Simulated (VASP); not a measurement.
# Dy5C (P2/m) in VASP: relaxation of cell and atoms with PBE

Aim: the relaxation of cell and atoms of Dy5C with PBE.

Everything below comes from runs of VASP 6.6.1. Logs are shortened: lines on timing, memory, paths and dates and some standing lists are left out, and cuts for length are marked.

### Step 1. The cell of the first run

The structure is monoclinic, space group P2/m (No. 10). Conventional cell: a = 4.617 Å, b = 4.431 Å, c = 7.783 Å, α = 90.00°, β = 101.50°, γ = 90.00°. Within 3.7 Å of Dy (site symmetry m) lie 9 Dy at 2.79 to 3.65 Å and 2 C at 3.35 Å. Dy (site symmetry m) has 9 Dy at 2.99 to 3.65 Å and 2 C at 3.35 to 3.39 Å within 3.9 Å. Within 4.2 Å of Dy (site symmetry 2/m) lie 8 Dy at 3.18 to 3.63 Å and 4 C at 3.20 Å. Within 4.2 Å of C (site symmetry 2/m) lie 12 Dy at 3.20 to 3.39 Å.

The cell was generated, and may not be a known phase.

### Step 2. Relaxation of cell and atoms, PBE

INCAR reads:

```
SYSTEM = Dy5C
PREC = Accurate
ENCUT = 600
EDIFF = 1E-7
ISMEAR = 0
SIGMA = 0.2
LREAL = .False.
LASPH = .True.
NELM = 200
ALGO = Normal
ISIF = 3
LWAVE = .False.
LCHARG = .False.
GGA = PE
IBRION = 2
NSW = 36
EDIFFG = -0.08
GGA_COMPAT = .False.
NELMIN = 4
LMAXMIX = 6
```

KPOINTS reads:

```
Automatic mesh
0
Gamma
  4 4 2
  0 0 0
```

POSCAR reads:

```
Dy5C
1.0
    4.6165897400      0.0000000000      0.0000000000
    0.0000000000      4.4310682500      0.0000000000
   -1.5521595300      0.0000000000      7.6271028300
Dy C
5 1
Direct
    0.0378380000      0.5000000000      0.3269200000
    0.6025630200      0.0000000000      0.3216199900
    0.9621620000      0.5000000000      0.6730800000
    0.3974369800      0.0000000000      0.6783800100
    0.5000000000      0.5000000000      0.0000000000
    0.0000000000      0.0000000000      0.0000000000
```

Potentials or basis: VASP PAW PBE potentials, release 64 (Dy_3, C), 4f in core.

The run is started by

```
$ cat potpaw_PBE.64/Dy_3/POTCAR potpaw_PBE.64/C/POTCAR > POTCAR
$ mpirun -np 1 vasp_std > vasp.out
```

OUTCAR:

```text
SYSTEM = Dy5C
   PREC = Accurate
   ENCUT = 600
   EDIFF = 1E-7
   ISMEAR = 0
   LREAL = .False.
   LASPH = .True.
   NELM = 200
   ISIF = 3
   GGA = PE
   IBRION = 2
   NSW = 36
   EDIFFG = -0.08
   NELMIN = 4

 ion  position               nearest neighbor table
   1  0.038  0.500  0.327-   3 2.79   2 2.99   2 2.99   5 3.18   2 3.43   2 3.43   5 3.63   4 3.65
                             4 3.65
   2  0.603  0.000  0.322-   1 2.99   1 2.99   4 3.11   5 3.31   5 3.31   1 3.43   1 3.43   3 3.65
                             3 3.65
   3  0.962  0.500  0.673-   1 2.79   4 2.99   4 2.99   5 3.18   4 3.43   4 3.43   5 3.63   2 3.65
                             2 3.65
   4  0.397  0.000  0.678-   3 2.99   3 2.99   2 3.11   5 3.31   5 3.31   3 3.43   3 3.43   1 3.65
                             1 3.65
   5  0.500  0.500  0.000-   1 3.18   3 3.18   4 3.31   2 3.31   4 3.31   2 3.31   1 3.63   3 3.63

   6  0.000  0.000  0.000-

  LATTYP: Found a simple monoclinic cell.
 ALAT       =     4.6165897400
 B/A-ratio  =     0.9598141701
 C/A-ratio  =     1.6859711986
 COS(beta)  =    -0.1994182599

  Lattice vectors:

 A1 = (   4.6165897400,   0.0000000000,   0.0000000000)
 A2 = (   0.0000000000,   4.4310682500,   0.0000000000)
 A3 = (  -1.5521595300,   0.0000000000,   7.6271028300)

Analysis of symmetry for initial positions (statically):
=====================================================================
 Subroutine PRICEL returns:
 Original cell was already a primitive cell.

 Routine SETGRP: Setting up the symmetry group for a
 simple monoclinic supercell.

 Subroutine GETGRP returns: Found  4 space group operations
 (whereof  4 operations were pure point group operations)
 out of a pool of  4 trial point group operations.

The static configuration has the point symmetry C_2h.

Analysis of symmetry for dynamics (positions and initial velocities):
=====================================================================
 Subroutine PRICEL returns:
 Original cell was already a primitive cell.

 Routine SETGRP: Setting up the symmetry group for a
 simple monoclinic supercell.

 Subroutine GETGRP returns: Found  4 space group operations
 (whereof  4 operations were pure point group operations)
 out of a pool of  4 trial point group operations.

The dynamic configuration has the point symmetry C_2h.

 Subroutine INISYM returns: Found  4 space group operations
 (whereof  4 operations are pure point group operations),
 and found     1 'primitive' translations

----------------------------------------------------------------------------------------

                                     Primitive cell

  volume of cell :     156.0233

  direct lattice vectors                    reciprocal lattice vectors
     4.616589740  0.000000000  0.000000000     0.216610108  0.000000000  0.044081409
     0.000000000  4.431068250  0.000000000     0.000000000  0.225679214  0.000000000
    -1.552159530  0.000000000  7.627102830     0.000000000  0.000000000  0.131111383

  length of vectors
     4.616589740  4.431068250  7.783437337     0.221050015  0.225679214  0.131111383

  position of ions in fractional coordinates (direct lattice)
     0.037838000  0.500000000  0.326920000
     0.602563020  0.000000000  0.321619990
     0.962162000  0.500000000  0.673080000
     0.397436980  0.000000000  0.678380010
     0.500000000  0.500000000  0.000000000
     0.000000000  0.000000000  0.000000000

  ion indices of the primitive-cell ions
   primitive index   ion index
                 1           1
                 2           2
                 3           3
                 4           4
                 5           5
                 6           6

----------------------------------------------------------------------------------------

 KPOINTS: Automatic mesh

Automatic generation of k-mesh.
 Grid dimensions read from file:
 generate k-points for:    4    4    2

 Generating k-lattice:

  Cartesian coordinates                     Fractional coordinates (reciprocal lattice)
     0.054152527  0.000000000  0.011020352     0.250000000  0.000000000 -0.000000000
     0.000000000  0.056419804  0.000000000     0.000000000  0.250000000  0.000000000
     0.000000000  0.000000000  0.065555691     0.000000000  0.000000000  0.500000000

  Length of vectors
     0.055262504  0.056419804  0.065555691

  Shift w.r.t. Gamma in fractional coordinates (k-lattice)
     0.000000000  0.000000000  0.000000000

 Subroutine IBZKPT returns following result:
 ===========================================

 Found     18 irreducible k-points:

 Following reciprocal coordinates:
            Coordinates               Weight
  0.000000  0.000000  0.000000      1.000000
  0.250000  0.000000 -0.000000      2.000000
  0.500000  0.000000 -0.000000      1.000000
  0.000000  0.250000  0.000000      2.000000
  0.250000  0.250000 -0.000000      4.000000
  0.500000  0.250000 -0.000000      2.000000
[... 10 lines left out ...]
  0.250000  0.500000  0.500000      2.000000
  0.500000  0.500000  0.500000      1.000000
   k-points           NKPTS =     18   k-points in BZ     NKDIM =     18   number of bands    NBANDS=     29
   number of dos      NEDOS =    301   number of ions     NIONS =      6
   total plane-waves  NPLWV =  92160
   dimension x,y,z NGX =    40 NGY =   36 NGZ =   64
   dimension x,y,z NGXF=    80 NGYF=   72 NGZF=  128
   ions per type =               5   1
   NGX,Y,Z   is equivalent  to a cutoff of  14.40, 13.51, 13.67 a.u.
   NGXF,Y,Z  is equivalent  to a cutoff of  28.81, 27.01, 27.34 a.u.
 SYSTEM =  Dy5C
   PREC   = accura    normal or accurate (medium, high low for compatibility)
   ISTART =      0    job   : 0-new  1-cont  2-samecut
   ICHARG =      2    charge: 1-file 2-atom 10-const
   ISPIN  =      1    spin polarized calculation?
   LNONCOLLINEAR =      F non collinear calculations
   LSORBIT =      F    spin-orbit coupling
   LASPH  =      T    aspherical Exc in radial PAW
   ENCUT  =  600.0 eV  44.10 Ry    6.64 a.u.   9.22  8.85 15.55*2*pi/ulx,y,z
   NELM   =    200;   NELMIN=  4; NELMDL= -5     # of ELM steps
   EDIFF  = 0.1E-06   stopping-criterion for ELM
   LREAL  =      F    real-space projection
   EDIFFG = -.8E-01   stopping-criterion for IOM
   NSW    =     36    number of steps for IOM
   IBRION =      2    ionic relax: 0-MD 1-quasi-New 2-CG
   NFREE  =      1    steps in history (QN), initial steepest desc. (CG)
   ISIF   =      3    stress and relaxation
   ISYM   =      2    0-nonsym 1-usesym 2-fastsym
   POTIM  = 0.5000    time-step for ionic-motion
   TEBEG  =    0.0;   TEEND  =   0.0 temperature during run
   PSTRESS=    0.0 pullay stress
   NELECT =      49.0000    total number of electrons
   NUPDOWN=      -1.0000    fix difference up-down
   EMIN   =  10.00;   EMAX   =-10.00  energy-range for DOS
   EFERMI =   0.00;   METHOD = LEGACY
   ISMEAR =     0;   SIGMA  =   0.20  broadening in eV -4-tet -1-fermi 0-gaus
   EFERMI_NEDOS =   21; number of points for ismear=-14 and -15
   IALGO  =     38    algorithm
   IMIX   =      4    mixing-type and parameters
     AMIX     =   0.40;   BMIX     =  1.00
     AMIX_MAG =   1.60;   BMIX_MAG =  1.00
  volume/ion in A,a.u.               =      26.00       175.48
  Fermi-wavevector in a.u.,A,eV,Ry     =   1.112783  2.102855 16.847899  1.238286
  Thomas-Fermi vector in A             =   2.249361
   LORBIT       =      0    0 simple, 1 ext, 2 COOP (PROOUT), +10 PAW based schemes
   GGA     = PE    functional components
   LHFCALC =     F    Hartree Fock is set to
   AEXX    =    0.0000 exact exchange contribution
   IVDW    =     0    specifies the selected vdW correction
   LEPSILON=     F    determine dielectric tensor
   LRPA    =     F    only Hartree local field effects (RPA)
 conjugate gradient relaxation of ions
 non-spin polarized calculation
 Gauss-broadening in eV      SIGMA  =   0.20
  energy-cutoff  :      600.00
  volume of cell :      156.02
 maximum number of plane-waves:      5222
 NGX is ok and might be reduce to    40
   NGX = 19   NGY = 17   NGZ = 31

--------------------------------------- Ionic step        1  -------------------------------------------

 number of electron      49.0000005 magnetization

 Free energy of the ion-electron system (eV)
  ---------------------------------------------------
  ext. energy  EPLUGINS =         0.00000000
  ---------------------------------------------------
  free energy    TOTEN  =       -26.06369719 eV

  energy without entropy =      -25.93164653  energy(sigma->0) =      -25.99767186

------------------------ aborting loop because EDIFF is reached ----------------------------------------

  FORCE on cell =-STRESS in cart. coord.  units (eV):
  Direction    XX          YY          ZZ          XY          YZ          ZX
  --------------------------------------------------------------------------------------
  -------------------------------------------------------------------------------------
  Total       -3.8080726     -0.6923790      3.0635646      0.0000000      0.0000000     -1.5828091
  in kB      -39.1044768     -7.1099273     31.4592457      0.0000000      0.0000000    -16.2536082
  external PRESSURE =      -4.9183861 kB  Pullay stress =       0.0000000 kB
[... 101 lines left out ...]
  FREE ENERGIE OF THE ION-ELECTRON SYSTEM (eV)
  ---------------------------------------------------
  free  energy   TOTEN  =       -27.3054228600 eV

  energy  without entropy=      -27.1205246710  energy(sigma->0) =      -27.21297377

 E-fermi :   3.2475     XC(G=0): -10.0060

 val. band max:        3.2439846695   @ k =   0.0000   0.2500   0.0000
 cond. band min:       3.2679999975   @ k =   0.2500   0.2500   0.5000
 fundamental gap:      0.0240153280
 Fermi energy:         3.2474520513

 k-point     1 :       0.0000    0.0000    0.0000
  band No.  band energies     occupation
      1     -20.3341      2.00000
      2     -20.2017      2.00000
      3     -19.9805      2.00000
      4     -19.9439      2.00000
      5     -19.8543      2.00000
      6     -19.7861      2.00000
[... 565 lines left out ...]
     28       3.8754      0.00001
     29       4.0702      0.00000

[... ionic steps 4 to 30 ...]

--------------------------------------- Ionic step       31  -------------------------------------------

 number of electron      48.9999996 magnetization

 E-fermi :   3.0812     XC(G=0):  -9.8608

 val. band max:        3.0665604707   @ k =   0.5000   0.5000   0.5000
 cond. band min:       3.0889703437   @ k =   0.5000   0.5000  -0.0000
 fundamental gap:      0.0224098730
 Fermi energy:         3.0811794070

 k-point     1 :       0.0000    0.0000    0.0000
  band No.  band energies     occupation
      1     -20.5493      2.00000
      2     -20.4301      2.00000
      3     -20.1786      2.00000
      4     -20.1590      2.00000
      5     -20.1349      2.00000
      6     -20.0336      2.00000
[... 642 lines left out ...]
  energy  without entropy=      -30.8523849781  energy(sigma->0) =      -30.94070814

--------------------------------------- Ionic step       33  -------------------------------------------

 number of electron      49.0000005 magnetization

 Free energy of the ion-electron system (eV)
  ---------------------------------------------------
  ext. energy  EPLUGINS =         0.00000000
  ---------------------------------------------------
  free energy    TOTEN  =       -31.04093188 eV

  energy without entropy =      -30.86674850  energy(sigma->0) =      -30.95384019

 E-fermi :   3.1112     XC(G=0):  -9.8854

 val. band max:        3.1103653742   @ k =   0.5000   0.2500   0.5000
 cond. band min:       3.1154538834   @ k =   0.0000   0.2500   0.5000
 fundamental gap:      0.0050885091
 Fermi energy:         3.1112450072

 k-point     1 :       0.0000    0.0000    0.0000
  band No.  band energies     occupation
      1     -20.5168      2.00000
      2     -20.3856      2.00000
      3     -20.1337      2.00000
      4     -20.1143      2.00000
      5     -20.0888      2.00000
      6     -19.9928      2.00000
[... 598 lines left out ...]
  FREE ENERGIE OF THE ION-ELECTRON SYSTEM (eV)
  ---------------------------------------------------
  free  energy   TOTEN  =       -31.0409318756 eV

  energy  without entropy=      -30.8667485011  energy(sigma->0) =      -30.95384019

 reached required accuracy - stopping structural energy minimisation
```

It took 42 min on 1 thread of Intel Xeon Platinum 8259CL at 2.50GHz (Skylake/Cascade Lake), shared host; peak memory 0.37 GiB.

Results:

* Free energy: -31.0409 eV
* Relaxed volume: 27.33 Å³/atom
* Relaxed cell: a = 8.123 Å, b = 3.583 Å, c = 11.069 Å, α = 90.00°, β = 149.40°, γ = 90.00°
* Space group after relaxing (to 0.1 Å): P2/m (No. 10)
* Energy gained by relaxing: 829.5 meV/atom
* Ionic steps: 33
* Pressure after relaxing: 0.0 GPa
* Largest force after relaxing: 0.078 eV/Å
* Band gap on the k mesh: zero (an odd number of electrons rules out a gap without spin polarisation)

Forces in eV/Å, atoms in the order of the input:
```
Dy  -0.066  0.000 -0.042
Dy  -0.022  0.000  0.066
Dy   0.066  0.000  0.042
Dy   0.022  0.000 -0.066
Dy   0.000  0.000  0.000
C    0.000  0.000  0.000
```

The path:
| step | energy change (eV) | largest force (eV/Å) | pressure (GPa) | volume (Å³) |
| --- | --- | --- | --- | --- |
| 1 | 0.0000 | 2.8931 | -0.49 | 156.02 |
| 2 | -0.8569 | 1.8272 | -0.49 | 154.08 |
| 3 | -1.2417 | 0.6462 | -0.03 | 151.41 |
| 4 | -1.2447 | 0.5375 | 0.05 | 151.14 |
| 5 | -1.4325 | 0.3971 | -0.14 | 150.94 |
| 6 | -1.6974 | 0.5590 | 0.24 | 149.76 |
| 7 | -1.5712 | 0.9083 | 3.77 | 144.31 |
| 8 | -1.7272 | 0.4419 | 1.60 | 147.51 |
| 9 | -1.8823 | 0.4701 | -0.15 | 152.81 |
| 10 | -1.9379 | 0.7945 | -1.87 | 159.29 |
| 11 | -2.1077 | 0.9942 | -1.47 | 158.12 |
| 12 | -2.4851 | 1.3700 | 1.99 | 151.75 |
| 13 | -2.5901 | 1.3118 | 2.14 | 152.23 |
| 14 | -2.8025 | 1.5079 | 3.19 | 152.96 |
| 15 | -2.4558 | 1.7739 | 8.28 | 151.44 |
| 16 | -2.8301 | 1.5676 | 4.15 | 152.93 |
| 17 | -3.1004 | 1.4395 | 3.46 | 155.80 |
| 18 | -3.6491 | 1.0745 | 1.79 | 163.30 |
| 19 | -3.1908 | 2.1571 | 1.30 | 173.58 |
| 20 | -3.7371 | 1.0243 | 1.41 | 167.11 |
| 21 | -4.0786 | 0.7546 | -0.45 | 169.13 |
| 22 | -4.4036 | 0.8303 | -3.40 | 172.86 |
| 23 | -4.4165 | 0.8655 | -3.79 | 173.45 |
| 24 | -4.6472 | 0.8489 | -2.35 | 167.14 |
| 25 | -4.7868 | 0.7098 | 0.18 | 159.03 |
| 26 | -4.7879 | 0.6709 | 0.63 | 157.86 |
| 27 | -4.8347 | 0.5527 | 0.76 | 158.18 |
| 28 | -4.9139 | 0.3417 | 1.35 | 159.04 |
| 29 | -4.9200 | 0.4944 | 1.64 | 159.35 |
| 30 | -4.9572 | 0.2164 | 0.02 | 163.91 |
| 31 | -4.9584 | 0.1920 | -0.32 | 164.95 |
| 32 | -4.9653 | 0.1613 | -0.25 | 164.71 |
| 33 | -4.9772 | 0.0779 | -0.04 | 164.00 |

Final structure:
```yaml
crystal:
  lattice:
    - [7.55358, 0.00000, -2.98761]
    - [0.00000, 3.58323, 0.00000]
    - [-6.78736, 0.00000, 8.74362]
  atoms:
    - { symbol: Dy, position: [0.10736, 0.50000, 0.21173] }
    - { symbol: Dy, position: [0.58029, 0.00000, 0.31975] }
    - { symbol: Dy, position: [0.89264, 0.50000, 0.78827] }
    - { symbol: Dy, position: [0.41971, 0.00000, 0.68025] }
    - { symbol: Dy, position: [0.50000, 0.50000, 0.00000] }
    - { symbol: C, position: [0.00000, 0.00000, 0.00000] }
```

Levels at points of the mesh, in eV from the Fermi level:
```csv
k point,band 22,band 23,band 24,band 25,band 26,band 27
"(0.00, 0.00, 0.00)",-1.20,-0.79,-0.12,0.16,0.22,0.98
"(0.50, 0.00, 0.00)",-1.25,-0.44,-0.31,0.32,0.41,0.82
"(0.00, 0.50, 0.00)",-0.59,-0.56,-0.52,-0.37,-0.20,-0.16
"(0.50, 0.50, 0.00)",-0.82,-0.12,-0.06,-0.01,0.40,0.45
"(0.00, 0.00, 0.50)",-1.29,-0.17,0.09,0.37,0.38,0.89
"(0.50, 0.00, 0.50)",-0.92,-0.60,-0.36,0.08,0.10,0.75
"(0.00, 0.50, 0.50)",-0.80,-0.27,-0.24,-0.13,0.12,0.44
"(0.50, 0.50, 0.50)",-0.92,-0.89,-0.08,-0.02,0.04,0.08
```

Caveat: the k points lie up to 0.44 Å⁻¹ apart in the final cell, too coarse for converged energies and pressures of a metal; the highest band is partly filled, so the run has too few bands; a cell axis changed by over 15 % at a fixed basis, so the end point is rough; spin-orbit coupling is left out, which moves the levels of the heavy elements; the 4f electrons are frozen in the core, so they carry no moment and show no levels; the relaxation stopped at a loose force limit of 0.08 eV/Å, so its end isn't a converged minimum. Spin polarisation is off, so any magnetic state and its effect on volume and gap are missing.
